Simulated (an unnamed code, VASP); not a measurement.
# Cross-check of CaF2 (Fluorite) between VASP and the unnamed code, part 2 of 3

Wanted: the spread between two codes on one cell, functional and k mesh.

VASP 6.6.1 and the unnamed code.

So far: Set-up; the unnamed code: zone-centre phonons, PBE.

## 3. VASP: zone-centre phonons, PBE

Level of this step: PBE; plane waves and PAW (Ca_sv, F) (VASP).

The same cell, functional and mesh now go to VASP, with its own data sets and cutoff.

Lines of VASP's logs that name or quote its potential files are left out.

Contents of INCAR:

```
SYSTEM = CaF2
PREC = Accurate
ENCUT = 520
EDIFF = 1E-08
NELM = 100
ISMEAR = 0
SIGMA = 0.03
LREAL = .FALSE.
ALGO = Normal
GGA = PE
NBANDS = 18
LORBIT = 11
LWAVE = .FALSE.
LCHARG = .FALSE.
KPAR = 2
IBRION = 8
LEPSILON = .TRUE.
ISIF = 2
```

Contents of POSCAR:

```
CaF2
1.0
    0.0000000000      2.7569535831      2.7569535831
    2.7569535831      0.0000000000      2.7569535831
    2.7569535831      2.7569535831      0.0000000000
Ca F
1 2
Direct
    0.0000000000      0.0000000000      0.0000000000
    0.7500000000      0.7500000000      0.7500000000
    0.2500000000      0.2500000000      0.2500000000
```

Contents of KPOINTS:

```
Automatic mesh
0
Gamma
8 8 8
0 0 0
```

PAW data sets: Ca_sv and F (PBE family, release 64).

Started as:

```console
$ mpirun -np 2 vasp_std
```

Output:

```text
[banner, memory and clock lines left out]
running    2 mpi-ranks, on    1 nodes
 distrk:  each k-point on    1 cores,    2 groups
 distr:  one band on    1 cores,    1 groups

 POSCAR found type information on POSCAR CaF
 POSCAR found :  2 types and       3 ions
 LDA part: xc-table for (Slater+PW92), standard interpolation
 POSCAR, INCAR and KPOINTS ok, starting setup
 FFT: planning ... GRIDC
 FFT: planning ... GRID_SOFT
 FFT: planning ... GRID
 WAVECAR not read
 entering main loop
       N       E                     dE             d eps       ncg     rms          rms(c)
DAV:   1     0.218351054619E+03    0.21835E+03   -0.13536E+04  1044   0.134E+03
DAV:   2    -0.774760462043E+01   -0.22610E+03   -0.22068E+03  1238   0.364E+02
DAV:   3    -0.182901662340E+02   -0.10543E+02   -0.10502E+02  1166   0.847E+01
DAV:   4    -0.186489283139E+02   -0.35876E+00   -0.35846E+00  1710   0.119E+01
DAV:   5    -0.186511076745E+02   -0.21794E-02   -0.21793E-02  1184   0.110E+00    0.803E+00
DAV:   6    -0.173144192790E+02    0.13367E+01   -0.61845E+00  1088   0.169E+01    0.309E+00
DAV:   7    -0.173167464569E+02   -0.23272E-02   -0.15144E-01  1262   0.359E+00    0.171E+00
DAV:   8    -0.173360824657E+02   -0.19336E-01   -0.39383E-02  1232   0.217E+00    0.187E-01
DAV:   9    -0.173396921106E+02   -0.36096E-02   -0.83017E-03  1338   0.646E-01    0.141E-01
DAV:  10    -0.173404272011E+02   -0.73509E-03   -0.15449E-03  1110   0.320E-01    0.159E-02
DAV:  11    -0.173404465022E+02   -0.19301E-04   -0.54581E-05  1416   0.648E-02    0.104E-02
DAV:  12    -0.173404528936E+02   -0.63914E-05   -0.15071E-05  1288   0.358E-02    0.443E-03
DAV:  13    -0.173404527403E+02    0.15328E-06   -0.44149E-06  1344   0.172E-02    0.467E-03
DAV:  14    -0.173404523186E+02    0.42170E-06   -0.20419E-06  1102   0.104E-02    0.473E-04
DAV:  15    -0.173404523312E+02   -0.12604E-07   -0.33099E-08  1232   0.188E-03    0.262E-04
DAV:  16    -0.173404523156E+02    0.15637E-07   -0.23226E-09   928   0.430E-04    0.363E-05
DAV:  17    -0.173404523164E+02   -0.82446E-09   -0.70031E-10   562   0.189E-04
   1 F= -.17340452E+02 E0= -.17340452E+02  d E =-.556507E-15
 Linear response reoptimize wavefunctions to high precision
DAV:   1    -0.173404523180E+02   -0.16294E-08   -0.27058E-10   640   0.954E-05
DAV:   2    -0.173404523180E+02   -0.18190E-11   -0.12229E-10   552   0.518E-05
 Linear response G [H, r] |phi>, progress :
  Direction:   1
       N       E                     dE             d eps       ncg     rms
RMM:   1    -0.810801156715E+02   -0.81080E+02    0.55262E+02  1906   0.153E+02
RMM:   2    -0.818980300905E+02   -0.81791E+00   -0.11980E+01  1711   0.288E+01
RMM:   3    -0.825305552751E+02   -0.63253E+00   -0.36557E+00  2174   0.837E+00
RMM:   4    -0.826838530043E+02   -0.15330E+00   -0.75893E-01  2451   0.312E+00
RMM:   5    -0.827148418986E+02   -0.30989E-01   -0.13810E-01  2407   0.118E+00
RMM:   6    -0.827197043585E+02   -0.48625E-02   -0.31827E-02  2435   0.532E-01
RMM:   7    -0.827209063901E+02   -0.12020E-02   -0.64023E-03  2445   0.241E-01
RMM:   8    -0.827211876453E+02   -0.28126E-03   -0.15659E-02  2414   0.112E-01
RMM:   9    -0.827212157362E+02   -0.28091E-04    0.31790E-03  2387   0.529E-02
RMM:  10    -0.827212345392E+02   -0.18803E-04   -0.65467E-03  2407   0.268E-02
RMM:  11    -0.827212394072E+02   -0.48680E-05    0.21195E-04  2408   0.128E-02
RMM:  12    -0.827212488268E+02   -0.94196E-05    0.21189E-03  2356   0.672E-03
RMM:  13    -0.827212425359E+02    0.62909E-05    0.33468E-03  2278   0.344E-03
RMM:  14    -0.827212431666E+02   -0.63069E-06    0.81084E-04  2168   0.191E-03
RMM:  15    -0.827212413111E+02    0.18555E-05    0.64458E-04  2039   0.112E-03
RMM:  16    -0.827212415750E+02   -0.26389E-06    0.24834E-04  1814   0.735E-04
RMM:  17    -0.827212414418E+02    0.13318E-06    0.22118E-04  1670   0.536E-04
RMM:  18    -0.827212415117E+02   -0.69926E-07    0.16852E-04  1546   0.441E-04
RMM:  19    -0.827212413735E+02    0.13823E-06    0.14613E-04  1447   0.393E-04
RMM:  20    -0.827212415582E+02   -0.18476E-06    0.14963E-04  1315   0.369E-04
RMM:  21    -0.827212413954E+02    0.16284E-06    0.10528E-04  1192   0.359E-04
RMM:  22    -0.827212415113E+02   -0.11592E-06    0.11868E-04  1118   0.356E-04
RMM:  23    -0.827212414287E+02    0.82657E-07    0.10058E-04  1071   0.354E-04
 Linear response G [H, r] |phi>, progress :
  Direction:   2
       N       E                     dE             d eps       ncg     rms
RMM:   1    -0.805025982952E+02   -0.80503E+02    0.57312E+02  1896   0.152E+02
RMM:   2    -0.810170893750E+02   -0.51449E+00   -0.12317E+01  1716   0.287E+01
RMM:   3    -0.816191292726E+02   -0.60204E+00   -0.34697E+00  2170   0.809E+00
RMM:   4    -0.817680837031E+02   -0.14895E+00   -0.69665E-01  2429   0.302E+00
RMM:   5    -0.817986783196E+02   -0.30595E-01   -0.13177E-01  2378   0.117E+00
RMM:   6    -0.818034587486E+02   -0.47804E-02   -0.30109E-02  2400   0.530E-01
[...]
RMM:   3    -0.147753859085E+00    0.52693E-02   -0.85930E-03  3784   0.700E-01    0.345E-01
RMM:   4    -0.152781623726E+00   -0.50278E-02   -0.48278E-03  4093   0.559E-01    0.110E-01
RMM:   5    -0.157361288090E+00   -0.45797E-02   -0.21860E-03  4331   0.262E-01    0.239E-02
RMM:   6    -0.158073976693E+00   -0.71269E-03   -0.50724E-04  4627   0.990E-02    0.113E-02
[...]
change of polarisation eV/A/(eV/A) component  2 :     0.000     0.290    -0.002
 dielectric tensor                  component  2 :     0.002     2.254    -0.009
 Linear response to external field, progress :
  Direction:   3
       N       E                     dE             d eps       ncg     rms          rms(c)
RMM:   1    -0.150118850247E+00   -0.15012E+00   -0.21709E-01  4524   0.365E+00
RMM:   2    -0.153002778181E+00   -0.28839E-02   -0.24196E-02  3909   0.794E-01    0.682E-01
RMM:   3    -0.147748968174E+00    0.52538E-02   -0.86976E-03  3811   0.702E-01    0.345E-01
RMM:   4    -0.152778388562E+00   -0.50294E-02   -0.48667E-03  4117   0.560E-01    0.110E-01
RMM:   5    -0.157358730491E+00   -0.45803E-02   -0.22054E-03  4367   0.264E-01    0.240E-02
RMM:   6    -0.158073741378E+00   -0.71501E-03   -0.51274E-04  4663   0.100E-01    0.113E-02
RMM:   7    -0.158263245145E+00   -0.18950E-03   -0.98554E-05  4634   0.432E-02    0.390E-03
RMM:   8    -0.158257668252E+00    0.55769E-05   -0.35207E-05  4808   0.198E-02    0.222E-03
RMM:   9    -0.158263357432E+00   -0.56892E-05   -0.69402E-06  4962   0.903E-03    0.245E-03
RMM:  10    -0.158254482638E+00    0.88748E-05   -0.48068E-06  4709   0.500E-03    0.522E-03
RMM:  11    -0.158267741219E+00   -0.13259E-04   -0.10150E-06  4369   0.376E-03    0.101E-03
RMM:  12    -0.158273297004E+00   -0.55558E-05   -0.43241E-07  4862   0.186E-03    0.535E-04
RMM:  13    -0.158274612262E+00   -0.13153E-05   -0.38081E-07  4787   0.700E-04    0.617E-04
RMM:  14    -0.158276831099E+00   -0.22188E-05   -0.18967E-08  4353   0.455E-04    0.631E-04
RMM:  15    -0.158276101877E+00    0.72922E-06   -0.86831E-08  4568   0.237E-04    0.382E-04
RMM:  16    -0.158275545971E+00    0.55591E-06    0.53702E-08  4306   0.136E-04    0.207E-04
RMM:  17    -0.158275026752E+00    0.51922E-06   -0.20187E-08  3952   0.106E-04    0.591E-05
RMM:  18    -0.158274818579E+00    0.20817E-06    0.16605E-08  3307   0.671E-05    0.311E-06
 change of polarisation eV/A/(eV/A) component  3 :    -0.000    -0.001     0.290
 dielectric tensor                  component  3 :    -0.002    -0.004     2.254
 Linear response DOF=           2
 Linear response progress:
  Degree of freedom:   1/  2
       N       E                     dE             d eps       ncg     rms          rms(c)
RMM:   1    -0.453329305290E+00   -0.45333E+00    0.11624E-01  2486   0.940E+00
RMM:   2    -0.413448543258E+00    0.39881E-01   -0.45291E-02  3285   0.194E+00    0.209E-01
RMM:   3    -0.414496277855E+00   -0.10477E-02   -0.20055E-02  4245   0.591E-01    0.151E-01
RMM:   4    -0.415295034290E+00   -0.79876E-03   -0.40419E-03  4708   0.256E-01    0.878E-02
RMM:   5    -0.415432928802E+00   -0.13789E-03   -0.45034E-04  4405   0.123E-01    0.231E-02
RMM:   6    -0.415490391921E+00   -0.57463E-04   -0.24175E-04  4782   0.583E-02    0.149E-02
RMM:   7    -0.415502043455E+00   -0.11652E-04   -0.34902E-05  4967   0.246E-02    0.100E-02
RMM:   8    -0.415501216255E+00    0.82720E-06   -0.13978E-05  4763   0.134E-02    0.308E-03
RMM:   9    -0.415497851561E+00    0.33647E-05   -0.65837E-06  4942   0.768E-03    0.650E-04
RMM:  10    -0.415498198965E+00   -0.34740E-06   -0.53878E-06  5134   0.449E-03    0.590E-04
RMM:  11    -0.415498166028E+00    0.32936E-07   -0.55783E-06  4717   0.314E-03    0.303E-04
RMM:  12    -0.415498164922E+00    0.11060E-08   -0.32340E-06  4946   0.215E-03    0.573E-05
RMM:  13    -0.415498360200E+00   -0.19528E-06   -0.19796E-06  5284   0.151E-03    0.616E-05
RMM:  14    -0.415498195840E+00    0.16436E-06   -0.15571E-06  4980   0.113E-03    0.112E-04
RMM:  15    -0.415498631346E+00   -0.43551E-06   -0.13032E-06  4618   0.894E-04    0.824E-05
RMM:  16    -0.415498900688E+00   -0.26934E-06   -0.83018E-07  4729   0.691E-04    0.658E-05
RMM:  17    -0.415499072975E+00   -0.17229E-06   -0.60225E-07  4785   0.544E-04    0.561E-05
RMM:  18    -0.415499262946E+00   -0.18997E-06   -0.38419E-07  4554   0.440E-04    0.435E-05
RMM:  19    -0.415499613793E+00   -0.35085E-06   -0.24332E-07  4209   0.381E-04    0.128E-05
RMM:  20    -0.415499618405E+00   -0.46118E-08   -0.13851E-07  4780   0.286E-04    0.801E-06
RMM:  21    -0.415499632317E+00   -0.13912E-07   -0.10054E-07  4914   0.229E-04    0.735E-06
RMM:  22    -0.415499661718E+00   -0.29401E-07   -0.81264E-08  4442   0.186E-04    0.745E-06
RMM:  23    -0.415499690066E+00   -0.28348E-07   -0.61052E-08  4314   0.153E-04    0.757E-06
 first order change of Fermi-energy   0.12338E-04
 force on displaced ion       1 direction 1 :  -3.946   0.000   0.000
 Born effective charge ion    1 direction 1 :   2.360   0.000   0.000
 Linear response progress:
  Degree of freedom:   2/  2
       N       E                     dE             d eps       ncg     rms          rms(c)
RMM:   1    -0.542998577132E+00   -0.54300E+00    0.56172E-01  6600   0.450E+00
RMM:   2    -0.533043258533E+00    0.99553E-02   -0.16817E-02  5668   0.957E-01    0.885E-02
RMM:   3    -0.534534277606E+00   -0.14910E-02   -0.14379E-03  6815   0.208E-01    0.468E-02
RMM:   4    -0.536463491096E+00   -0.19292E-02   -0.62530E-04  6575   0.136E-01    0.118E-02
RMM:   5    -0.536668694829E+00   -0.20520E-03   -0.22951E-04  7908   0.538E-02    0.458E-03
RMM:   6    -0.536620427536E+00    0.48267E-04   -0.38480E-05  8115   0.218E-02    0.159E-03
RMM:   7    -0.536613105210E+00    0.73223E-05   -0.66377E-06  8218   0.901E-03    0.551E-04
RMM:   8    -0.536608101366E+00    0.50038E-05   -0.13968E-06  8366   0.398E-03    0.134E-04
RMM:   9    -0.536608242100E+00   -0.14073E-06   -0.14881E-07  8552   0.177E-03    0.738E-05
RMM:  10    -0.536609091050E+00   -0.84895E-06   -0.93476E-07  8573   0.834E-04    0.692E-05
RMM:  11    -0.536609423486E+00   -0.33244E-06    0.11751E-06  8597   0.415E-04    0.272E-05
RMM:  12    -0.536609199036E+00    0.22445E-06    0.62664E-07  8701   0.214E-04    0.758E-06
RMM:  13    -0.536609162863E+00    0.36173E-07    0.20365E-07  8784   0.105E-04    0.856E-06
RMM:  14    -0.536609207556E+00   -0.44693E-07    0.10725E-07  8871   0.530E-05    0.628E-06
RMM:  15    -0.536609241715E+00   -0.34159E-07    0.56918E-08  8683   0.274E-05    0.201E-06
RMM:  16    -0.536609239144E+00    0.25713E-08    0.29801E-08  8794   0.137E-05    0.202E-06
 first order change of Fermi-energy   0.70704E-04
 force on displaced ion       2 direction 1 :  -4.281  -0.000  -0.000
 Born effective charge ion    2 direction 1 :  -1.181   0.000   0.000
 Born effective charges drift removed
 Linear response finished
```

OUTCAR, selected parts (step 3):

```text
ion  position               nearest neighbor table
   1  0.000  0.000  0.000-   2 2.39   3 2.39   2 2.39   2 2.39   2 2.39   3 2.39   3 2.39   3 2.39

  LATTYP: Found a face centered cubic cell.
 ALAT       =     5.5139071662

 Subroutine GETGRP returns: Found 48 space group operations
 (whereof 48 operations were pure point group operations)

The static configuration has the point symmetry O_h .

 Found     29 irreducible k-points:

   k-points           NKPTS =     29   k-points in BZ     NKDIM =     29   number of bands    NBANDS=     18

   dimension x,y,z NGX =    30 NGY =   30 NGZ =   30
   dimension x,y,z NGXF=    60 NGYF=   60 NGZF=   60

   ENCUT  =  520.0 eV  38.22 Ry    6.18 a.u.   7.25  7.25  7.25*2*pi/ulx,y,z

   NELECT =      24.0000    total number of electrons

 k-points in reciprocal lattice and weights: Automatic mesh
   0.00000000  0.00000000  0.00000000       0.002
   0.12500000  0.00000000  0.00000000       0.016
   0.25000000  0.00000000  0.00000000       0.016
   0.37500000  0.00000000  0.00000000       0.016
   0.50000000  0.00000000  0.00000000       0.008
   0.12500000  0.12500000  0.00000000       0.012
   0.25000000  0.12500000  0.00000000       0.047
   0.37500000  0.12500000  0.00000000       0.047
   0.50000000  0.12500000  0.00000000       0.047
[...]
-0.37500000  0.50000000  0.12500000       0.023
  -0.25000000  0.50000000  0.25000000       0.012

 average (electrostatic) potential at core
       1 -46.1340       2 -76.9623       3 -76.9623

  Total        0.0210386      0.0210386      0.0210386      0.0000000     -0.0000000      0.0000000
  in kB        0.8042833      0.8042833      0.8042833      0.0000000     -0.0000000      0.0000000
  external PRESSURE =       0.8042833 kB  Pullay stress =       0.0000000 kB

  energy-cutoff  :      520.00
  volume of cell :       41.91
      direct lattice vectors                 reciprocal lattice vectors
     0.000000000  2.756953583  2.756953583    -0.181359600  0.181359600  0.181359600
     2.756953583  0.000000000  2.756953583     0.181359600 -0.181359600  0.181359600
     2.756953583  2.756953583  0.000000000     0.181359600  0.181359600 -0.181359600

 POSITION                                       TOTAL-FORCE (eV/Angst)
 -----------------------------------------------------------------------------------
      0.00000      0.00000      0.00000         0.000000      0.000000      0.000000
      4.13543      4.13543      4.13543        -0.000000     -0.000000     -0.000000
      1.37848      1.37848      1.37848         0.000000      0.000000      0.000000
 -----------------------------------------------------------------------------------
    total drift:                                0.000000     -0.000000      0.000000

 MACROSCOPIC STATIC DIELECTRIC TENSOR (including local field effects in DFT)
 ------------------------------------------------------
           2.253705    -0.000000     0.000000
          -0.000000     2.253705     0.000000
           0.000000    -0.000000     2.253705
 ------------------------------------------------------

 PIEZOELECTRIC TENSOR (including local field effects)  for field in x, y, z        (C/m^2)
          XX          YY          ZZ          XY          YZ          ZX
  --------------------------------------------------------------------------------
  x     0.00000     0.00000     0.00000     0.00000     0.00000     0.00000
  y     0.00000     0.00000     0.00000     0.00000     0.00000     0.00000
  z     0.00000     0.00000     0.00000     0.00000     0.00000     0.00000

 BORN EFFECTIVE CHARGES (including local field effects) (in |e|, cummulative output)
 ---------------------------------------------------------------------------------
 ion    1
    1     2.36056     0.00000     0.00000
    2    -0.00000     2.36056     0.00000
    3     0.00000     0.00000     2.36056
 ion    2
    1    -1.18028     0.00000     0.00000
    2     0.00000    -1.18028     0.00000
    3     0.00000     0.00000    -1.18028
 ion    3
    1    -1.18028     0.00000     0.00000
    2     0.00000    -1.18028     0.00000
    3     0.00000     0.00000    -1.18028

 Eigenvectors and eigenvalues of the dynamical matrix
 ----------------------------------------------------

   1 f  =    9.211988 THz    57.880628 2PiTHz  307.278848 cm-1    38.097705 meV
             X         Y         Z           dx          dy          dz
      0.000000  0.000000  0.000000    -0.000000   -0.000000   -0.000000
      4.135430  4.135430  4.135430    -0.446495   -0.547152   -0.035598
      1.378477  1.378477  1.378477     0.446495    0.547152    0.035598

   2 f  =    9.211988 THz    57.880628 2PiTHz  307.278848 cm-1    38.097705 meV
             X         Y         Z           dx          dy          dz
      0.000000  0.000000  0.000000     0.000000    0.000000    0.000000
      4.135430  4.135430  4.135430     0.035193    0.017216   -0.706021
      1.378477  1.378477  1.378477    -0.035193   -0.017216    0.706021

   3 f  =    9.211988 THz    57.880628 2PiTHz  307.278848 cm-1    38.097705 meV
             X         Y         Z           dx          dy          dz
      0.000000  0.000000  0.000000     0.000000    0.000000    0.000000
      4.135430  4.135430  4.135430     0.547178   -0.447581    0.016361
      1.378477  1.378477  1.378477    -0.547178    0.447581   -0.016361

   4 f  =    7.024036 THz    44.133318 2PiTHz  234.296611 cm-1    29.049064 meV
             X         Y         Z           dx          dy          dz
      0.000000  0.000000  0.000000     0.404563   -0.567765   -0.040858
      4.135430  4.135430  4.135430    -0.293197    0.411473    0.029611
      1.378477  1.378477  1.378477    -0.293197    0.411473    0.029611

   5 f  =    7.024036 THz    44.133318 2PiTHz  234.296611 cm-1    29.049064 meV
             X         Y         Z           dx          dy          dz
      0.000000  0.000000  0.000000     0.547522    0.374417    0.218469
      4.135430  4.135430  4.135430    -0.396803   -0.271349   -0.158330
      1.378477  1.378477  1.378477    -0.396803   -0.271349   -0.158330

   6 f  =    7.024036 THz    44.133318 2PiTHz  234.296611 cm-1    29.049064 meV
             X         Y         Z           dx          dy          dz
      0.000000  0.000000  0.000000    -0.155711   -0.158595    0.662042
      4.135430  4.135430  4.135430     0.112848    0.114938   -0.479798
      1.378477  1.378477  1.378477     0.112848    0.114938   -0.479798

   7 f/i=    0.007242 THz     0.045505 2PiTHz    0.241581 cm-1     0.029952 meV
             X         Y         Z           dx          dy          dz
      0.000000  0.000000  0.000000    -0.312557   -0.641410    0.056600
      4.135430  4.135430  4.135430    -0.215638   -0.442520    0.039049
      1.378477  1.378477  1.378477    -0.215638   -0.442520    0.039049

   8 f/i=    0.007242 THz     0.045505 2PiTHz    0.241581 cm-1     0.029952 meV
             X         Y         Z           dx          dy          dz
      0.000000  0.000000  0.000000     0.550206   -0.298725   -0.346900
      4.135430  4.135430  4.135430     0.379596   -0.206095   -0.239332
      1.378477  1.378477  1.378477     0.379596   -0.206095   -0.239332

   9 f/i=    0.007242 THz     0.045505 2PiTHz    0.241581 cm-1     0.029952 meV
             X         Y         Z           dx          dy          dz
      0.000000  0.000000  0.000000    -0.334491    0.107977   -0.623506
      4.135430  4.135430  4.135430    -0.230771    0.074495   -0.430167
      1.378477  1.378477  1.378477    -0.230771    0.074495   -0.430167

 MACROSCOPIC STATIC DIELECTRIC TENSOR IONIC CONTRIBUTION
 ------------------------------------------------------
           6.105862    -0.000000     0.000000
          -0.000000     6.105862     0.000000
           0.000000     0.000000     6.105862
 ------------------------------------------------------

 ELASTIC MODULI CONTR FROM IONIC RELAXATION (kBar)
 Direction    XX          YY          ZZ          XY          YZ          ZX
 --------------------------------------------------------------------------------
 XX          -0.0000      0.0000     -0.0000      0.0000     -0.0000      0.0000
 YY           0.0000     -0.0000      0.0000      0.0000     -0.0000     -0.0000
 ZZ          -0.0000      0.0000     -0.0000     -0.0000     -0.0000      0.0000
 XY           0.0000      0.0000     -0.0000    -52.4021      0.0000     -0.0000
 YZ          -0.0000     -0.0000     -0.0000      0.0000    -52.4021      0.0000
 ZX           0.0000     -0.0000      0.0000     -0.0000      0.0000    -52.4021
 --------------------------------------------------------------------------------

 PIEZOELECTRIC TENSOR IONIC CONTR  for field in x, y, z        (C/m^2)
          XX          YY          ZZ          XY          YZ          ZX
  --------------------------------------------------------------------------------
  x    -0.00000    -0.00000    -0.00000    -0.00000    -0.00000     0.00000
  y    -0.00000     0.00000    -0.00000     0.00000    -0.00000     0.00000
  z     0.00000     0.00000    -0.00000    -0.00000     0.00000    -0.00000
```

(Part 2 of 3 ends here.)

[Lines on the potential files, build, host, timing and source positions are cut from VASP's logs without a mark.]

[Logs are printed without paths, hosts, clocks, repeated set-up lines and the standing remarks that a program may print on its own settings, such as how far it seeks lower states.]

[Hosts, paths, dates, database ids (printed as entryN), source tags and the programs' standing remarks are cut or masked in the printed files.]
